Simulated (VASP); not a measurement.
## GaCuSe2 with PBE + D3(BJ): from relaxation to properties

What structure and properties does PBE + D3(BJ) give GaCuSe2, and how near are they to the measured ones? The steps: full relaxation (PBE + D3(BJ)), single point with fields (PBE + D3(BJ)), bands along the symmetry lines (PBE + D3(BJ)), total and projected DOS (PBE + D3(BJ)), optical spectrum (PBE + D3(BJ)), band structure (PBE + D3(BJ) + SOC) and bands along the symmetry lines (HSE06). The start is a cell from a database of measured crystal structures.

Main program and level: VASP 6.6.1; PBE with D3(BJ), no spin polarisation; plane waves and PAW (Ga_d, Cu, Se), in the first sound run; inputs show where later runs differ.

**Measured values to reproduce.**

For CuGaSe2, tetragonal chalcopyrite (n-type Bridgman-grown single crystal), “Growth and anisotropy of transport properties of CuGaSe2 single crystals” (2018, pmc:6251020) gives, by temperature-dependent electrical conductivity: band gap (thermal gap from intrinsic conductivity perpendicular to c, 380-530 K) 1.72 eV [thermal activation gap from slope of log conductivity over 380-530 K, not an optical gap …].

## Step 1: Starting point

Before any relaxation, the start is as follows. Symmetry: I-42d, No. 122, tetragonal system. The conventional cell has a = 5.619 Å, b = 5.619 Å, c = 11.026 Å, α = 90.00°, β = 90.00°, γ = 90.00°. Nearest to Ga lie 4 Se at 2.42 Å. Nearest to Cu lie 4 Se at 2.42 Å. Se has 2 Ga at 2.42 Å and 2 Cu at 2.42 Å nearest. Farther neighbours and most contacts between anions are not listed.

Coordinates:

```xyz
8
Lattice="-2.8096 2.8096 5.5130 2.8096 -2.8096 5.5130 2.8096 2.8096 -5.5130" Properties=species:S:1:pos:R:3 pbc="T T T"
Ga    0.0000    0.0000    5.5130
Ga    2.8096    0.0000    2.7565
Cu    0.0000    0.0000    0.0000
Cu    0.0000    2.8096    2.7565
Se    1.4083    1.4048    1.3783
Se    1.4048    4.2108   -1.3783
Se    1.4013    1.4048    6.8913
Se    1.4048   -1.4013    4.1348
```

## Step 2: Full relaxation (PBE + D3(BJ))

The start need not lie at this functional's minimum. ISIF = 3 frees volume, shape and positions, and EDIFFG sets the threshold on forces and stress at which the search stops. PBE, the usual starting point, adds the gradient of the density. A dispersion term adds the long-range attraction that semilocal functionals lack. D3 with Becke-Johnson damping keeps a finite attraction at short range.

Contents of INCAR:

```
SYSTEM = GaCuSe2
PREC = Accurate
ENCUT = 400
EDIFF = 1E-06
NELM = 100
ISMEAR = 0
SIGMA = 0.05
LREAL = .FALSE.
ALGO = Normal
GGA = PE
IVDW = 12
NBANDS = 44
LASPH = .TRUE.
LORBIT = 11
LWAVE = .FALSE.
LCHARG = .FALSE.
KPAR = 4
IBRION = 2
NSW = 60
ISIF = 3
EDIFFG = -0.01
```

Contents of POSCAR:

```
GaCuSe2
1.0
   -2.8095500000      2.8095500000      5.5130000000
    2.8095500000     -2.8095500000      5.5130000000
    2.8095500000      2.8095500000     -5.5130000000
Ga Cu Se
2 2 4
Direct
    0.5000000000      0.5000000000      0.0000000000
    0.2500000000      0.7500000000      0.5000000000
    0.0000000000      0.0000000000      0.0000000000
    0.7500000000      0.2500000000      0.5000000000
    0.3750000000      0.3756200000      0.5006200000
    0.6243800000      0.1250000000      0.9993800000
    0.8750000000      0.8743800000      0.4993800000
    0.1256200000      0.6250000000      0.0006200000
```

Contents of KPOINTS:

```
Automatic mesh
0
Gamma
6 6 6
0 0 0
```

PAW data sets: Ga_d, Cu and Se (PBE family, release 64).

Run with:

```console
$ mpirun -np 4 vasp_std
```

Output:

```text
[banner, memory and clock lines left out]
running    4 mpi-ranks, on    1 nodes
 distrk:  each k-point on    1 cores,    4 groups
 distr:  one band on    1 cores,    1 groups

 POSCAR found type information on POSCAR GaCuSe
 POSCAR found :  3 types and       8 ions
 LDA part: xc-table for (Slater+PW92), standard interpolation
 POSCAR, INCAR and KPOINTS ok, starting setup
 FFT: planning ... GRIDC
 FFT: planning ... GRID_SOFT
 FFT: planning ... GRID
 WAVECAR not read
 entering main loop
       N       E                     dE             d eps       ncg     rms          rms(c)
DAV:   1     0.658423717237E+03    0.65842E+03   -0.27035E+04  2696   0.185E+03
DAV:   2     0.838717407791E+02   -0.57455E+03   -0.55700E+03  2704   0.498E+02
DAV:   3    -0.244778745576E+02   -0.10835E+03   -0.10529E+03  3288   0.193E+02
DAV:   4    -0.323080056200E+02   -0.78301E+01   -0.77387E+01  3636   0.517E+01
DAV:   5    -0.325725130922E+02   -0.26451E+00   -0.26383E+00  3716   0.991E+00    0.116E+01
DAV:   6    -0.325886073148E+02   -0.16094E-01   -0.29654E+01  3724   0.835E+01    0.864E+00
DAV:   7    -0.309411097647E+02    0.16475E+01   -0.72063E+00  3424   0.639E+01    0.364E+00
DAV:   8    -0.311260205569E+02   -0.18491E+00   -0.30620E+00  4040   0.195E+01    0.285E+00
DAV:   9    -0.310284765728E+02    0.97544E-01   -0.87693E-01  3788   0.157E+01    0.465E-01
DAV:  10    -0.310298449274E+02   -0.13684E-02   -0.55902E-02  3740   0.374E+00    0.159E-01
DAV:  11    -0.310309360398E+02   -0.10911E-02   -0.99481E-03  4080   0.127E+00    0.127E-01
DAV:  12    -0.310307133818E+02    0.22266E-03   -0.13417E-03  3888   0.670E-01    0.304E-02
DAV:  13    -0.310307264630E+02   -0.13081E-04   -0.21958E-04  3940   0.106E-01    0.998E-03
DAV:  14    -0.310307342131E+02   -0.77501E-05   -0.28503E-05  3664   0.572E-02    0.102E-02
DAV:  15    -0.310307326735E+02    0.15395E-05   -0.11763E-05  2972   0.634E-02    0.286E-03
DAV:  16    -0.310307332554E+02   -0.58188E-06   -0.30741E-06  2424   0.883E-03
   1 F= -.33772807E+02 E0= -.33772807E+02  d E =-.337728E+02
 curvature:   0.00 expect dE= 0.000E+00 dE for cont linesearch  0.000E+00
 trial: gam= 0.00000 g(F)=  0.276E-01 g(S)=  0.198E-03 ort = 0.000E+00 (trialstep = 0.100E+01)
 search vector abs. value=  0.278E-01
 bond charge predicted
       N       E                     dE             d eps       ncg     rms          rms(c)
DAV:   1    -0.310476182391E+02   -0.16886E-01   -0.10783E+00  2804   0.464E+00    0.446E-01
DAV:   2    -0.310558216417E+02   -0.82034E-02   -0.98086E-02  3664   0.179E+00    0.143E-01
DAV:   3    -0.310558232546E+02   -0.16129E-05   -0.37993E-03  3316   0.674E-01    0.114E-01
DAV:   4    -0.310557251048E+02    0.98150E-04   -0.64344E-04  3952   0.417E-01    0.744E-02
DAV:   5    -0.310556753235E+02    0.49781E-04   -0.31190E-04  4172   0.272E-01    0.197E-02
DAV:   6    -0.310556754886E+02   -0.16505E-06   -0.57003E-05  3596   0.820E-02    0.909E-03
DAV:   7    -0.310556747954E+02    0.69317E-06   -0.28596E-06  2224   0.162E-02
   2 F= -.33794049E+02 E0= -.33794047E+02  d E =-.212418E-01
[...]
3 F= -.33802275E+02 E0= -.33802263E+02  d E =-.294672E-01
[...]
4 F= -.33803198E+02 E0= -.33803194E+02  d E =-.923019E-03
[...]
5 F= -.33803384E+02 E0= -.33803379E+02  d E =-.110939E-02
[...]
6 F= -.33803758E+02 E0= -.33803753E+02  d E =-.374216E-03
[...]
7 F= -.33803932E+02 E0= -.33803927E+02  d E =-.547824E-03
 curvature:  -1.25 expect dE=-0.924E-04 dE for cont linesearch -0.680E-04
 ZBRENT: increasing intervall
 opt :   3.7034  next Energy=   -33.804048 (dE=-0.664E-03)
 bond charge predicted
       N       E                     dE             d eps       ncg     rms          rms(c)
DAV:   1    -0.310584726151E+02   -0.31535E-02   -0.82077E-02  3148   0.176E+00    0.346E-01
DAV:   2    -0.310572909795E+02    0.11816E-02   -0.44239E-03  3532   0.109E+00    0.208E-01
DAV:   3    -0.310567834355E+02    0.50754E-03   -0.25947E-03  3436   0.100E+00    0.127E-01
DAV:   4    -0.310564921679E+02    0.29127E-03   -0.96473E-04  3532   0.604E-01    0.121E-02
DAV:   5    -0.310565058361E+02   -0.13668E-04   -0.16795E-04  3584   0.113E-01    0.924E-03
DAV:   6    -0.310565057630E+02    0.73113E-07   -0.67738E-06  3112   0.352E-02
   8 F= -.33804056E+02 E0= -.33804051E+02  d E =-.672108E-03
 curvature:  -2.13 expect dE=-0.147E-04 dE for cont linesearch -0.296E-05
 trial: gam= 0.02467 g(F)=  0.185E-05 g(S)=  0.504E-05 ort =-0.248E-04 (trialstep = 0.166E+01)
 search vector abs. value=  0.593E-05
 reached required accuracy - stopping structural energy minimisation
```

Run time: 7.8 min. Hardware: 4 MPI ranks of AMD EPYC 7R43, shared host; peak memory 1.6 GiB.

The logs omit lines about the potential files and the build; timing stands in the text.

From OUTCAR (step 2):

```text
ion  position               nearest neighbor table
   1  0.500  0.500  0.000-   7 2.42   8 2.42   5 2.42   6 2.42
   2  0.250  0.750  0.500-   5 2.42   6 2.42   8 2.42   7 2.42
   3  0.000  0.000  0.000-   6 2.42   8 2.42   7 2.42   5 2.42
   4  0.750  0.250  0.500-   5 2.42   7 2.42   6 2.42   8 2.42
   5  0.375  0.376  0.501-   2 2.42   1 2.42   4 2.42   3 2.42
   6  0.624  0.125  0.999-   2 2.42   1 2.42   4 2.42   3 2.42
   7  0.875  0.874  0.499-   1 2.42   2 2.42   3 2.42   4 2.42
   8  0.126  0.625  0.001-   1 2.42   2 2.42   3 2.42   4 2.42

  LATTYP: Found a body centered tetragonal cell.
 ALAT       =     5.6191000000
 C/A-ratio  =     1.9622359453

 Subroutine GETGRP returns: Found  8 space group operations
 (whereof  4 operations were pure point group operations)

The static configuration has the point symmetry S_4 .
 The point group associated with its full space group is D_2d.

 Found     30 irreducible k-points:

   k-points           NKPTS =     30   k-points in BZ     NKDIM =     30   number of bands    NBANDS=     44

   dimension x,y,z NGX =    48 NGY =   48 NGZ =   48
   dimension x,y,z NGXF=    96 NGYF=   96 NGZF=   96

   ENCUT  =  400.0 eV  29.40 Ry    5.42 a.u.  11.08 11.08 11.08*2*pi/ulx,y,z

   NELECT =      72.0000    total number of electrons

 k-points in reciprocal lattice and weights: Automatic mesh
   0.00000000  0.00000000  0.00000000       0.005
   0.16666667 -0.00000000  0.00000000       0.037
   0.33333333 -0.00000000  0.00000000       0.037
   0.50000000 -0.00000000  0.00000000       0.019
   0.16666667  0.16666667  0.00000000       0.037
   0.33333333  0.16666667  0.00000000       0.074
   0.50000000  0.16666667  0.00000000       0.074
  -0.33333333  0.16666667 -0.00000000       0.074
  -0.16666667  0.16666667  0.00000000       0.019
[...]
-0.33333333 -0.33333333  0.33333333       0.009
   0.50000000  0.50000000  0.50000000       0.005

 Edisp (eV)   -2.74861

 average (electrostatic) potential at core
       1 -66.8958       2 -66.8958       3 -66.5023       4 -66.5023       5 -54.6682
       6 -54.6682       7 -54.6682       8 -54.6682

 E-fermi :   4.1709

 k-point     1 :       0.0000    0.0000    0.0000
  band No.  band energies     occupation
    ...
     32       2.3417      2.00000
     33       2.4409      2.00000
     34       3.9847      2.00000
     35       3.9847      2.00000
     36       4.0810      1.98903
     37       4.2608      0.01097
     38       5.9805      0.00000
     39       6.2342      0.00000
     40       8.0166      0.00000
     41       8.0166      0.00000
    ...

 k-point     2 :       0.1667   -0.0000    0.0000
  band No.  band energies     occupation
    ...
     32       2.4706      2.00000
     33       2.5054      2.00000
     34       3.1859      2.00000
     35       3.7309      2.00000
     36       3.9488      2.00000
     37       5.2218      0.00000
     38       6.3836      0.00000
     39       6.4967      0.00000
     40       7.5521      0.00000
     41       7.7571      0.00000
    ...

 k-point     3 :       0.3333   -0.0000    0.0000
  band No.  band energies     occupation
    ...
     32       2.5131      2.00000
     33       2.6132      2.00000
     34       2.9087      2.00000
     35       3.2044      2.00000
     36       3.6860      2.00000
     37       5.9235      0.00000
     38       6.4803      0.00000
     39       7.3328      0.00000
     40       7.5878      0.00000
     41       7.6031      0.00000
    ...

 Edisp (eV)   -2.74755

  Total       0.02040     0.02040     0.00175     0.00000    -0.00000     0.00000
  in kB       0.18810     0.18810     0.01615     0.00000    -0.00000     0.00000
  external pressure =        0.13 kB  Pullay stress =        0.00 kB

  energy-cutoff  :      400.00
  volume of cell :      173.72
      direct lattice vectors                 reciprocal lattice vectors
    -2.797095254  2.797095254  5.551151515     0.000000000  0.178756873  0.090071402
     2.797095254 -2.797095254  5.551151515     0.178756873  0.000000000  0.090071402
     2.797095254  2.797095254 -5.551151515     0.178756873  0.178756873  0.000000000

 POSITION                                       TOTAL-FORCE (eV/Angst)
 -----------------------------------------------------------------------------------
      0.00000      0.00000      5.55115         0.000000     -0.000000      0.000000
      2.79710      0.00000      2.77558         0.000000     -0.000000     -0.000000
      2.79710     -2.79710      5.55115         0.000000     -0.000000     -0.000000
      0.00000      2.79710      2.77558         0.000000     -0.000000      0.000000
      1.36130      1.39855      1.38779         0.003096     -0.000000      0.000000
     -1.39855      1.43579      4.16336         0.000000     -0.003096     -0.000000
      1.43579      1.39855      6.93894        -0.003096     -0.000000     -0.000000
      4.19564      1.36130     -1.38779         0.000000      0.003096      0.000000
 -----------------------------------------------------------------------------------
    total drift:                                0.000000      0.000000     -0.000007

  FREE ENERGIE OF THE ION-ELECTRON SYSTEM (eV)
  ---------------------------------------------------
  free  energy   TOTEN  =       -33.8040560761 eV

  energy  without entropy=      -33.8040457948  energy(sigma->0) =      -33.80405094

 reached required accuracy - stopping structural energy minimisation

 total charge
# of ion       s       p       d       tot
------------------------------------------
    1        0.875   0.717  10.020  11.612
    2        0.875   0.717  10.020  11.612
    3        0.376   0.357   9.270  10.003
    4        0.376   0.357   9.270  10.003
    5        1.445   2.389   0.051   3.886
    6        1.445   2.389   0.051   3.886
    7        1.445   2.389   0.051   3.886
    8        1.445   2.389   0.051   3.886
--------------------------------------------------
tot          8.285  11.705  38.783  58.773

[... 3 further parts left out ...]
```

CONTCAR:

```
GaCuSe2
   1.00000000000000
    -2.7970952540617442    2.7970952540617442    5.5511515153935402
     2.7970952540617442   -2.7970952540617442    5.5511515153935402
     2.7970952540617442    2.7970952540617442   -5.5511515153935402
  Ga              Cu              Se
     2     2     4
Direct
     0.5000000000000000    0.5000000000000000    0.0000000000000000
     0.2500000000000000    0.7500000000000000    0.5000000000000000
     0.0000000000000000    1.0000000000000000    0.0000000000000000
     0.7500000000000000    0.2500000000000000    0.5000000000000000
     0.3750000000000000    0.3683418803343836    0.4933418803343836
     0.6316581196656165    0.1250000000000000    0.0066581196656164
     0.8750000000000000    0.8816581196656165    0.5066581196656165
     0.1183418803343835    0.6250000000000000    0.9933418803343835
```

This run has no spin polarisation, although Cu can carry a moment. The gap is read on the k-mesh alone, so it is an upper bound where the band edges lie off the mesh. The run keeps the 8 symmetry operations of its start, so it cannot find a distortion of lower symmetry.

Relaxation path:

```tsv
step	energy less that of the first step (eV)	largest force (eV/Å)	pressure (GPa)	volume (Å³)
1	0.0000	0.3785	0.06	174.07
2	-0.0212	0.1999	-0.14	174.28
3	-0.0295	0.0064	-0.32	174.51
4	-0.0304	0.0046	0.20	173.20
5	-0.0306	0.0009	0.06	173.59
6	-0.0310	0.0020	0.04	173.63
7	-0.0311	0.0024	0.03	173.66
8	-0.0312	0.0031	0.01	173.72
```

```tsv
conventional cell, symmetrised	before	after	change
a (Å)	5.619	5.594	-0.4 %
b (Å)	5.619	5.594	-0.4 %
c (Å)	11.026	11.102	+0.7 %
volume (Å³/atom)	21.76	21.72	-0.2 %
```

The atoms that moved most (Å, as changes of fractional coordinates times the final cell):

```tsv
atom	dx	dy	dz	length
Se8	0.000	-0.041	0.000	0.041
Se5	-0.041	0.000	0.000	0.041
Se7	0.041	0.000	0.000	0.041
Se6	0.000	0.041	0.000	0.041
```

The relaxed structure:

```cif
data_structure
_symmetry_space_group_name_H-M 'P 1'
_symmetry_Int_Tables_number 1
_cell_length_a 6.8164
_cell_length_b 6.8164
_cell_length_c 6.8164
_cell_angle_alpha 131.546
_cell_angle_beta 131.546
_cell_angle_gamma 70.947
_cell_volume 173.72
loop_
_atom_site_label
_atom_site_type_symbol
_atom_site_fract_x
_atom_site_fract_y
_atom_site_fract_z
_atom_site_occupancy
Ga1 Ga 0.50000 0.50000 0.00000 1
Ga2 Ga 0.25000 0.75000 0.50000 1
Cu3 Cu 0.00000 0.00000 0.00000 1
Cu4 Cu 0.75000 0.25000 0.50000 1
Se5 Se 0.37500 0.36834 0.49334 1
Se6 Se 0.63166 0.12500 0.00666 1
Se7 Se 0.87500 0.88166 0.50666 1
Se8 Se 0.11834 0.62500 0.99334 1
```

Numbers from this step:

```
electrons                       : 72
bands                           : 44
irreducible k-points            : 30
symmetry operations             : 8
free energy (TOTEN)             : -33.80 eV
Fermi energy                    : 4.171 eV
pressure                        : 0.01308 GPa
metallic                        : no
valence top at k                : 0, 0, 0
conduction bottom at k          : 0, 0, 0
least direct gap at k           : 0, 0, 0
SCF cycles over all ionic steps : 64
gap on the k-mesh               : 0.1798 eV
least direct gap on the k-mesh  : 0.1798 eV
```

It ends with a largest force of 0.003 eV/Å and a pressure of 0.01 GPa. The volume lies -0.2 % from that of the database's start, which holds the thermal and zero-point expansion of its experiment.

(Continued in part 2 of 4.)

[Lines on the potential files, build, host, timing and source positions are cut from VASP's logs without a mark.]

[Logs are printed without paths, hosts, clocks, repeated set-up lines and the standing remarks that a program may print on its own settings, such as how far it seeks lower states.]

[Hosts, paths, dates, database ids (printed as entryN), source tags and the programs' standing remarks are cut or masked in the printed files.]

[A measured line is paired with the nearest computed mode of its activity, which favours agreement.]

[In band tables of VASP the shares of atoms and orbitals are scaled to a sum of 1 inside the atoms' spheres.]
